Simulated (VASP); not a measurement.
# Zn8Ge7P16 (a cell with a defect) in VASP: single point with PBE0

Aim: the single point of Zn8Ge7P16 (a cell with a defect) with PBE0.

Everything below comes from runs of VASP 6.6.1. Logs are shortened: lines on timing, memory, paths and dates and some standing lists are left out, and cuts for length are marked.

## Step 1: The cell of the first run

The cell holds a defect, 31 atoms: a = 7.778 Å, b = 7.778 Å, c = 10.844 Å, α = 90.00°, β = 90.00°, γ = 90.00°.

## Step 2: Single point, PBE0

The input, POSCAR:

```
Zn8Ge7P16
1.0
    5.4999377626      5.4999377626      0.0000000000
   -5.4999377626      5.4999377626      0.0000000000
    0.0000000000      0.0000000000     10.8435172758
Zn Ge P
8 7 16
Direct
    0.2760583326      0.2693643416      0.2597829453
    0.2724044159      0.7430248178      0.7344727721
    0.6499558092      0.1950589943      0.7099182087
    0.7075236979      0.6320834089      0.3191140925
   -0.0208498301      0.0354576608      0.0030345162
    0.0458806345      0.4613191978      0.5286669326
    0.4641061051      0.0523525259      0.4513037988
    0.5002944167      0.5033967221      0.0041947971
    0.2345136204      0.2572377054      0.7389207131
    0.2460681564      0.7744604844      0.2654645012
    0.7607890653      0.2529068255      0.2479068978
    0.7717833887      0.7266272227      0.7654435641
   -0.0291403782     -0.0365986582      0.5000244326
    0.0144987624      0.5379419758      0.0076812134
    0.4758020543     -0.0000066007     -0.0018668239
   -0.0168245679      0.3067972039      0.8570485299
   -0.0246296890      0.6978724005      0.4046638285
    0.5414747816      0.3462514776      0.3783011145
    0.5133805405      0.7483186533      0.8744044297
    0.2314443680      0.0051754940      0.6086749033
    0.2522699973      0.5198500646      0.1366366594
    0.7119864556      0.0021304896      0.1340723384
    0.8376230038      0.4312367179      0.7123637023
    0.3227812908      0.4821127308      0.6191876978
    0.2318329278      1.0250147905      0.1234142598
    0.7607552770      0.4928407438      0.1223009409
    0.7081809620      0.9356809426      0.6056228948
    0.4624453430      0.2410998500      0.8734272236
    0.5436403575      0.8704277719      0.2691264374
    1.0054480346      0.2098461836      0.3733165112
    1.0213394967      0.7889328233      0.8763052410
```

The input, INCAR.step1:

```
ALGO     = Normal         # electronic algorithm
EDIFF    = 1E-5           # SCF threshold, eV
ENCUT    = 520            # plane-wave cutoff, eV
GGA      = PE             # functional
ISIF     = 2              # what is computed and relaxed
ISMEAR   = -1             # smearing method
LASPH    = T              # aspherical terms in the spheres
LREAL    = Auto         
LUSENCCL = F            
LWAVE    = T              # write WAVECAR
NBANDS   = 158            # bands
NELECT   = 276.0        
NELM     = 60             # most SCF steps
PREC     = Accurate       # precision mode
SIGMA    = 0.01           # smearing width, eV
```

The input, INCAR.step2:

```
AEXX     = 0.25           # exact-exchange fraction
ALGO     = Normal         # electronic algorithm
EDIFF    = 1E-6           # SCF threshold, eV
ENCUT    = 520            # plane-wave cutoff, eV
GGA      = PE             # functional
ISIF     = 2              # what is computed and relaxed
ISMEAR   = -1             # smearing method
ISTART   = 1            
LASPH    = T              # aspherical terms in the spheres
LCHARG   = T              # write CHGCAR
LELF     = T              # ELF
LHFCALC  = T              # exact exchange
LREAL    = Auto         
LUSENCCL = F            
LVHAR    = T            
LWAVE    = F              # write WAVECAR
NBANDS   = 158            # bands
NELECT   = 276.0        
NELM     = 60             # most SCF steps
PREC     = Accurate       # precision mode
PRECFOCK = Fast         
SIGMA    = 0.01           # smearing width, eV
```

The input, KPOINTS:

```
k-points
0
Gamma
  1 1 1
```

Potentials or basis: VASP PAW PBE potentials, release 64 (Zn, Ge_d, P).

Command:

```console
$ cat potpaw_PBE.64/Zn/POTCAR potpaw_PBE.64/Ge_d/POTCAR potpaw_PBE.64/P/POTCAR > POTCAR
$ cp INCAR.step1 INCAR
$ mpirun -np 1 vasp_gam > vasp.out
$ cp INCAR.step2 INCAR
$ mpirun -np 1 vasp_gam > vasp.out
```

OUTCAR:

```text
AEXX = 0.25
   EDIFF = 1E-6
   ENCUT = 520
   GGA = PE
   ISIF = 2
   ISMEAR = -1
   ISTART = 1
   LASPH = T
   LHFCALC = T
   LREAL = Auto
   NELECT = 276.0
   NELM = 60
   PREC = Accurate
   PRECFOCK = Fast

 ion  position               nearest neighbor table
   1  0.276  0.269  0.260-  21 2.37  25 2.43  30 2.48  18 2.50
   2  0.272  0.743  0.734-  19 2.41  24 2.42  20 2.47  31 2.51
   3  0.650  0.195  0.710-  28 2.32  23 2.35  27 2.36
   4  0.708  0.632  0.319-  29 2.31  17 2.34  26 2.43  18 2.65
   5  0.979  0.035  0.003-  25 2.36  31 2.38  22 2.53  16 2.64
   6  0.046  0.461  0.529-  17 2.34  24 2.37  23 2.58  30 2.60
   7  0.464  0.052  0.451-  18 2.49  29 2.51  20 2.51  27 2.69
   8  0.500  0.503  0.004-  19 2.37  26 2.40  21 2.41  28 2.50
   9  0.235  0.257  0.739-  24 2.28  28 2.30  16 2.37  20 2.42
[... 12 lines left out ...]
  22  0.712  0.002  0.134-  29 2.22  11 2.34  15 2.36   5 2.53
  23  0.838  0.431  0.712-  16 2.16   3 2.35  12 2.42   6 2.58
  24  0.323  0.482  0.619-   9 2.28   6 2.37   2 2.42
  25  0.232  0.025  0.123-  15 2.34   5 2.36   1 2.43  10 2.49
  26  0.761  0.493  0.122-  11 2.31  14 2.36   8 2.40   4 2.43
  27  0.708  0.936  0.606-  13 2.35   3 2.36  12 2.43   7 2.69
  28  0.462  0.241  0.873-   9 2.30  15 2.31   3 2.32   8 2.50
  29  0.544  0.870  0.269-  22 2.22   4 2.31  10 2.43   7 2.51
  30  0.005  0.210  0.373-  11 2.36  13 2.37   1 2.48   6 2.60
  31  0.021  0.789  0.876-  12 2.33   5 2.38  14 2.42   2 2.51

  LATTYP: Found a simple tetragonal cell.
 ALAT       =     7.7780865761
 C/A-ratio  =     1.3941111570

  Lattice vectors:

 A1 = (   5.4999377626,   5.4999377626,   0.0000000000)
 A2 = (  -5.4999377626,   5.4999377626,   0.0000000000)
 A3 = (   0.0000000000,   0.0000000000,  10.8435172758)

Analysis of symmetry for initial positions (statically):
=====================================================================
 Subroutine PRICEL returns:
 Original cell was already a primitive cell.

 Routine SETGRP: Setting up the symmetry group for a
 simple tetragonal supercell.

 Subroutine GETGRP returns: Found  1 space group operations
 (whereof  1 operations were pure point group operations)
 out of a pool of 16 trial point group operations.

The static configuration has the point symmetry C_1 .

Analysis of symmetry for dynamics (positions and initial velocities):
=====================================================================
 Subroutine PRICEL returns:
 Original cell was already a primitive cell.

 Routine SETGRP: Setting up the symmetry group for a
 simple tetragonal supercell.

 Subroutine GETGRP returns: Found  1 space group operations
 (whereof  1 operations were pure point group operations)
 out of a pool of 16 trial point group operations.

The dynamic configuration has the point symmetry C_1 .

 Subroutine INISYM returns: Found  1 space group operations
 (whereof  1 operations are pure point group operations),
 and found     1 'primitive' translations

----------------------------------------------------------------------------------------

                                     Primitive cell

  volume of cell :     656.0179

  direct lattice vectors                    reciprocal lattice vectors
     5.499937763  5.499937763  0.000000000     0.090910120  0.090910120 -0.000000000
    -5.499937763  5.499937763  0.000000000    -0.090910120  0.090910120  0.000000000
     0.000000000  0.000000000 10.843517276     0.000000000 -0.000000000  0.092220999

  length of vectors
     7.778086576  7.778086576 10.843517276     0.128566324  0.128566324  0.092220999

  position of ions in fractional coordinates (direct lattice)
     0.276058333  0.269364342  0.259782945
     0.272404416  0.743024818  0.734472772
     0.649955809  0.195058994  0.709918209
     0.707523698  0.632083409  0.319114093
     0.979150170  0.035457661  0.003034516
     0.045880635  0.461319198  0.528666933
[... 23 lines left out ...]
     0.005448035  0.209846184  0.373316511
     0.021339497  0.788932823  0.876305241

  ion indices of the primitive-cell ions
   primitive index   ion index
                 1           1
                 2           2
                 3           3
                 4           4
                 5           5
                 6           6
[... 23 lines left out ...]
                30          30
                31          31

----------------------------------------------------------------------------------------

 KPOINTS: k-points

Automatic generation of k-mesh.
 Grid dimensions read from file:
 generate k-points for:    1    1    1

 Generating k-lattice:

  Cartesian coordinates                     Fractional coordinates (reciprocal lattice)
     0.090910120  0.090910120 -0.000000000     1.000000000  0.000000000  0.000000000
    -0.090910120  0.090910120  0.000000000     0.000000000  1.000000000  0.000000000
     0.000000000 -0.000000000  0.092220999     0.000000000  0.000000000  1.000000000

  Length of vectors
     0.128566324  0.128566324  0.092220999

  Shift w.r.t. Gamma in fractional coordinates (k-lattice)
     0.000000000  0.000000000  0.000000000

 Subroutine IBZKPT returns following result:
 ===========================================

 Found      1 irreducible k-points:

 Following reciprocal coordinates:
            Coordinates               Weight
  0.000000  0.000000  0.000000      1.000000
   k-points           NKPTS =      1   k-points in BZ     NKDIM =      1   number of bands    NBANDS=    158
   number of dos      NEDOS =    301   number of ions     NIONS =     31
   total plane-waves  NPLWV = 302400
   dimension x,y,z NGX =    60 NGY =   60 NGZ =   84
   dimension x,y,z NGXF=   120 NGYF=  120 NGZF=  168
   ions per type =               8   7  16
   NGX,Y,Z   is equivalent  to a cutoff of  12.82, 12.82, 12.88 a.u.
   NGXF,Y,Z  is equivalent  to a cutoff of  25.65, 25.65, 25.76 a.u.
 SYSTEM =  unknown system
   PREC   = accura    normal or accurate (medium, high low for compatibility)
   ISTART =      1    job   : 0-new  1-cont  2-samecut
   ICHARG =      0    charge: 1-file 2-atom 10-const
   ISPIN  =      1    spin polarized calculation?
   LNONCOLLINEAR =      F non collinear calculations
   LSORBIT =      F    spin-orbit coupling
   LASPH  =      T    aspherical Exc in radial PAW
   ENCUT  =  520.0 eV  38.22 Ry    6.18 a.u.  14.46 14.46 20.16*2*pi/ulx,y,z
   NELM   =     60;   NELMIN=  2; NELMDL=  0     # of ELM steps
   EDIFF  = 0.1E-05   stopping-criterion for ELM
   LREAL  =      T    real-space projection
   EDIFFG = 0.1E-04   stopping-criterion for IOM
   NSW    =      0    number of steps for IOM
   IBRION =     -1    ionic relax: 0-MD 1-quasi-New 2-CG
   NFREE  =      0    steps in history (QN), initial steepest desc. (CG)
   ISIF   =      2    stress and relaxation
   ISYM   =      3    0-nonsym 1-usesym 2-fastsym
   POTIM  = 0.5000    time-step for ionic-motion
   TEBEG  =    0.0;   TEEND  =   0.0 temperature during run
   PSTRESS=    0.0 pullay stress
   NELECT =     276.0000    total number of electrons
   NUPDOWN=      -1.0000    fix difference up-down
   EMIN   =  10.00;   EMAX   =-10.00  energy-range for DOS
   EFERMI =   0.00;   METHOD = LEGACY
   ISMEAR =    -1;   SIGMA  =   0.01  broadening in eV -4-tet -1-fermi 0-gaus
   EFERMI_NEDOS =   21; number of points for ismear=-14 and -15
   IALGO  =     38    algorithm
   IMIX   =      1    mixing-type and parameters
     AMIX     =   0.40;   BMIX     =  1.00
     AMIX_MAG =   1.60;   BMIX_MAG =  1.00
  volume/ion in A,a.u.               =      21.16       142.81
  Fermi-wavevector in a.u.,A,eV,Ry     =   1.226703  2.318132 20.474037  1.504799
  Thomas-Fermi vector in A             =   2.361694
   LORBIT       =      0    0 simple, 1 ext, 2 COOP (PROOUT), +10 PAW based schemes
   GGA     = PE    functional components
   LHFCALC =     T    Hartree Fock is set to
   PRECFOCK=fast      Normal, Fast or Accurate (Low or Medium for compatibility)
   ENCUT4O =  -1.0   cutoff for four orbital integrals eV
   NKREDX  =     1    reduce k-point grid by
   NKREDY  =     1    reduce k-point grid by
   NKREDZ  =     1    reduce k-point grid by
   AEXX    =    0.2500 exact exchange contribution
   HFSCREEN=    0.0000 screening length (either q_TF or 0.3 A-1)
   HFSCREENC=   0.0000 screening length for correlation (either q_TF or 0.3 A-1)
   ENCUTFOCK=  -1.0 apply spherical cutoff to Coloumb kernel
   IVDW    =     0    specifies the selected vdW correction
   LEPSILON=     F    determine dielectric tensor
   LRPA    =     F    only Hartree local field effects (RPA)
 non-spin polarized calculation
  energy-cutoff  :      520.00
  volume of cell :      656.02
 maximum number of plane-waves:      8825
 NGX is ok and might be reduce to    60
  NGX = 30; NGY = 30; NGZ = 42

 number of electron     276.0000032 magnetization

 Free energy of the ion-electron system (eV)
  ---------------------------------------------------
  ext. energy  EPLUGINS =         0.00000000
  ---------------------------------------------------
  free energy    TOTEN  =      -153.18421183 eV

  energy without entropy =     -153.18421183  energy(sigma->0) =     -153.18421183

 E-fermi :   3.6340     XC(G=0):  -7.5999

 val. band max:        3.3163518229   @ k =   0.0000   0.0000   0.0000
 cond. band min:       5.2009839550   @ k =   0.0000   0.0000   0.0000
 fundamental gap:      1.8846321321
 Fermi energy:         3.6340345861

 k-point     1 :       0.0000    0.0000    0.0000
  band No.  band energies     occupation
      1     -25.3601      2.00000
      2     -25.3475      2.00000
      3     -25.3421      2.00000
      4     -25.3090      2.00000
      5     -25.2756      2.00000
      6     -25.2121      2.00000
[... 142 lines left out ...]
    149       6.9745      0.00000
    150       7.0972      0.00000
 [bands above 150 left out]

------------------------ aborting loop because EDIFF is reached ----------------------------------------

  FORCE on cell =-STRESS in cart. coord.  units (eV):
  Direction    XX          YY          ZZ          XY          YZ          ZX
  --------------------------------------------------------------------------------------
  -------------------------------------------------------------------------------------
  Total       21.3728679     18.5635984     -0.2058487      3.6797616      3.0787536      2.5002015
  in kB       52.1984568     45.3374434     -0.5027396      8.9869960      7.5191682      6.1061837
  external PRESSURE =      32.3443869 kB  Pullay stress =       0.0000000 kB

 VOLUME and BASIS-vectors are now :
 -----------------------------------------------------------------------------
  energy-cutoff  :      520.00
  volume of cell :      656.02
      direct lattice vectors                 reciprocal lattice vectors
     5.499937763  5.499937763  0.000000000     0.090910120  0.090910120 -0.000000000
    -5.499937763  5.499937763  0.000000000    -0.090910120  0.090910120  0.000000000
     0.000000000  0.000000000 10.843517276     0.000000000 -0.000000000  0.092220999

 POSITION                                       TOTAL-FORCE (eV/Angst)
 -----------------------------------------------------------------------------------
      0.03682      2.99979      2.81696         0.023717      0.021311     -0.013413
     -2.58838      5.58480      7.96427         0.041652     -0.047049     -0.068959
      2.50190      4.64753      7.69801        -0.042072      0.049672      0.027158
      0.41492      7.36776      3.46032        -0.069221      0.030398      0.051074
      5.19025      5.58028      0.03290         0.012670     -0.042822      0.060993
     -2.28489      2.78957      5.73261        -0.001465      0.020178     -0.057566
[... 23 lines left out ...]
     -1.12418      1.18410      4.04806        -0.069423     -0.268752      0.058729
     -4.22172      4.45645      9.50223         0.015513     -0.459641     -0.008743
 -----------------------------------------------------------------------------------
    total drift:                               -0.003393      0.000157     -0.000281

  FREE ENERGIE OF THE ION-ELECTRON SYSTEM (eV)
  ---------------------------------------------------
  free  energy   TOTEN  =      -153.1842118291 eV

  energy  without entropy=     -153.1842118291  energy(sigma->0) =     -153.18421183
```

It took 1.7 min on 1 × NVIDIA H100 80GB with 1 thread of AMD EPYC 7R13 (Zen 3), shared host; peak memory 1.5 GiB.

Results:

* Free energy: -153.1842 eV
* Largest force: 0.460 eV/Å

Forces on the atoms (eV/Å):
```
Zn   0.024  0.021 -0.013
Zn   0.042 -0.047 -0.069
Zn  -0.042  0.050  0.027
Zn  -0.069  0.030  0.051
Zn   0.013 -0.043  0.061
Zn  -0.001  0.020 -0.058
Zn   0.012  0.048 -0.065
Zn  -0.019 -0.022  0.028
Ge  -0.024  0.172 -0.075
Ge   0.026  0.096 -0.100
Ge  -0.063 -0.104  0.036
Ge  -0.029  0.048  0.096
Ge   0.045 -0.043 -0.112
Ge   0.021 -0.008  0.018
Ge  -0.047  0.042  0.067
P   -0.128  0.281 -0.105
P   -0.182  0.199  0.049
P    0.290 -0.033 -0.188
P   -0.021  0.190  0.083
P   -0.230 -0.026  0.074
P   -0.337 -0.028 -0.146
P   -0.258 -0.017  0.044
P   -0.056  0.132  0.171
P    0.067 -0.269  0.229
P    0.310  0.033 -0.108
P    0.266  0.077 -0.051
P    0.385  0.153  0.129
P    0.062 -0.233 -0.004
P   -0.002  0.009 -0.117
P   -0.069 -0.269  0.059
P    0.016 -0.460 -0.009
```

Caveat: the k points lie up to 0.81 Å⁻¹ apart; the cell carries a net charge on a neutralising background, which shifts energy and pressure; the cell is charged against a uniform background, so pressure and absolute levels hang on convention; the PAW data sets were made with another functional, which shifts forces and pressure a little.
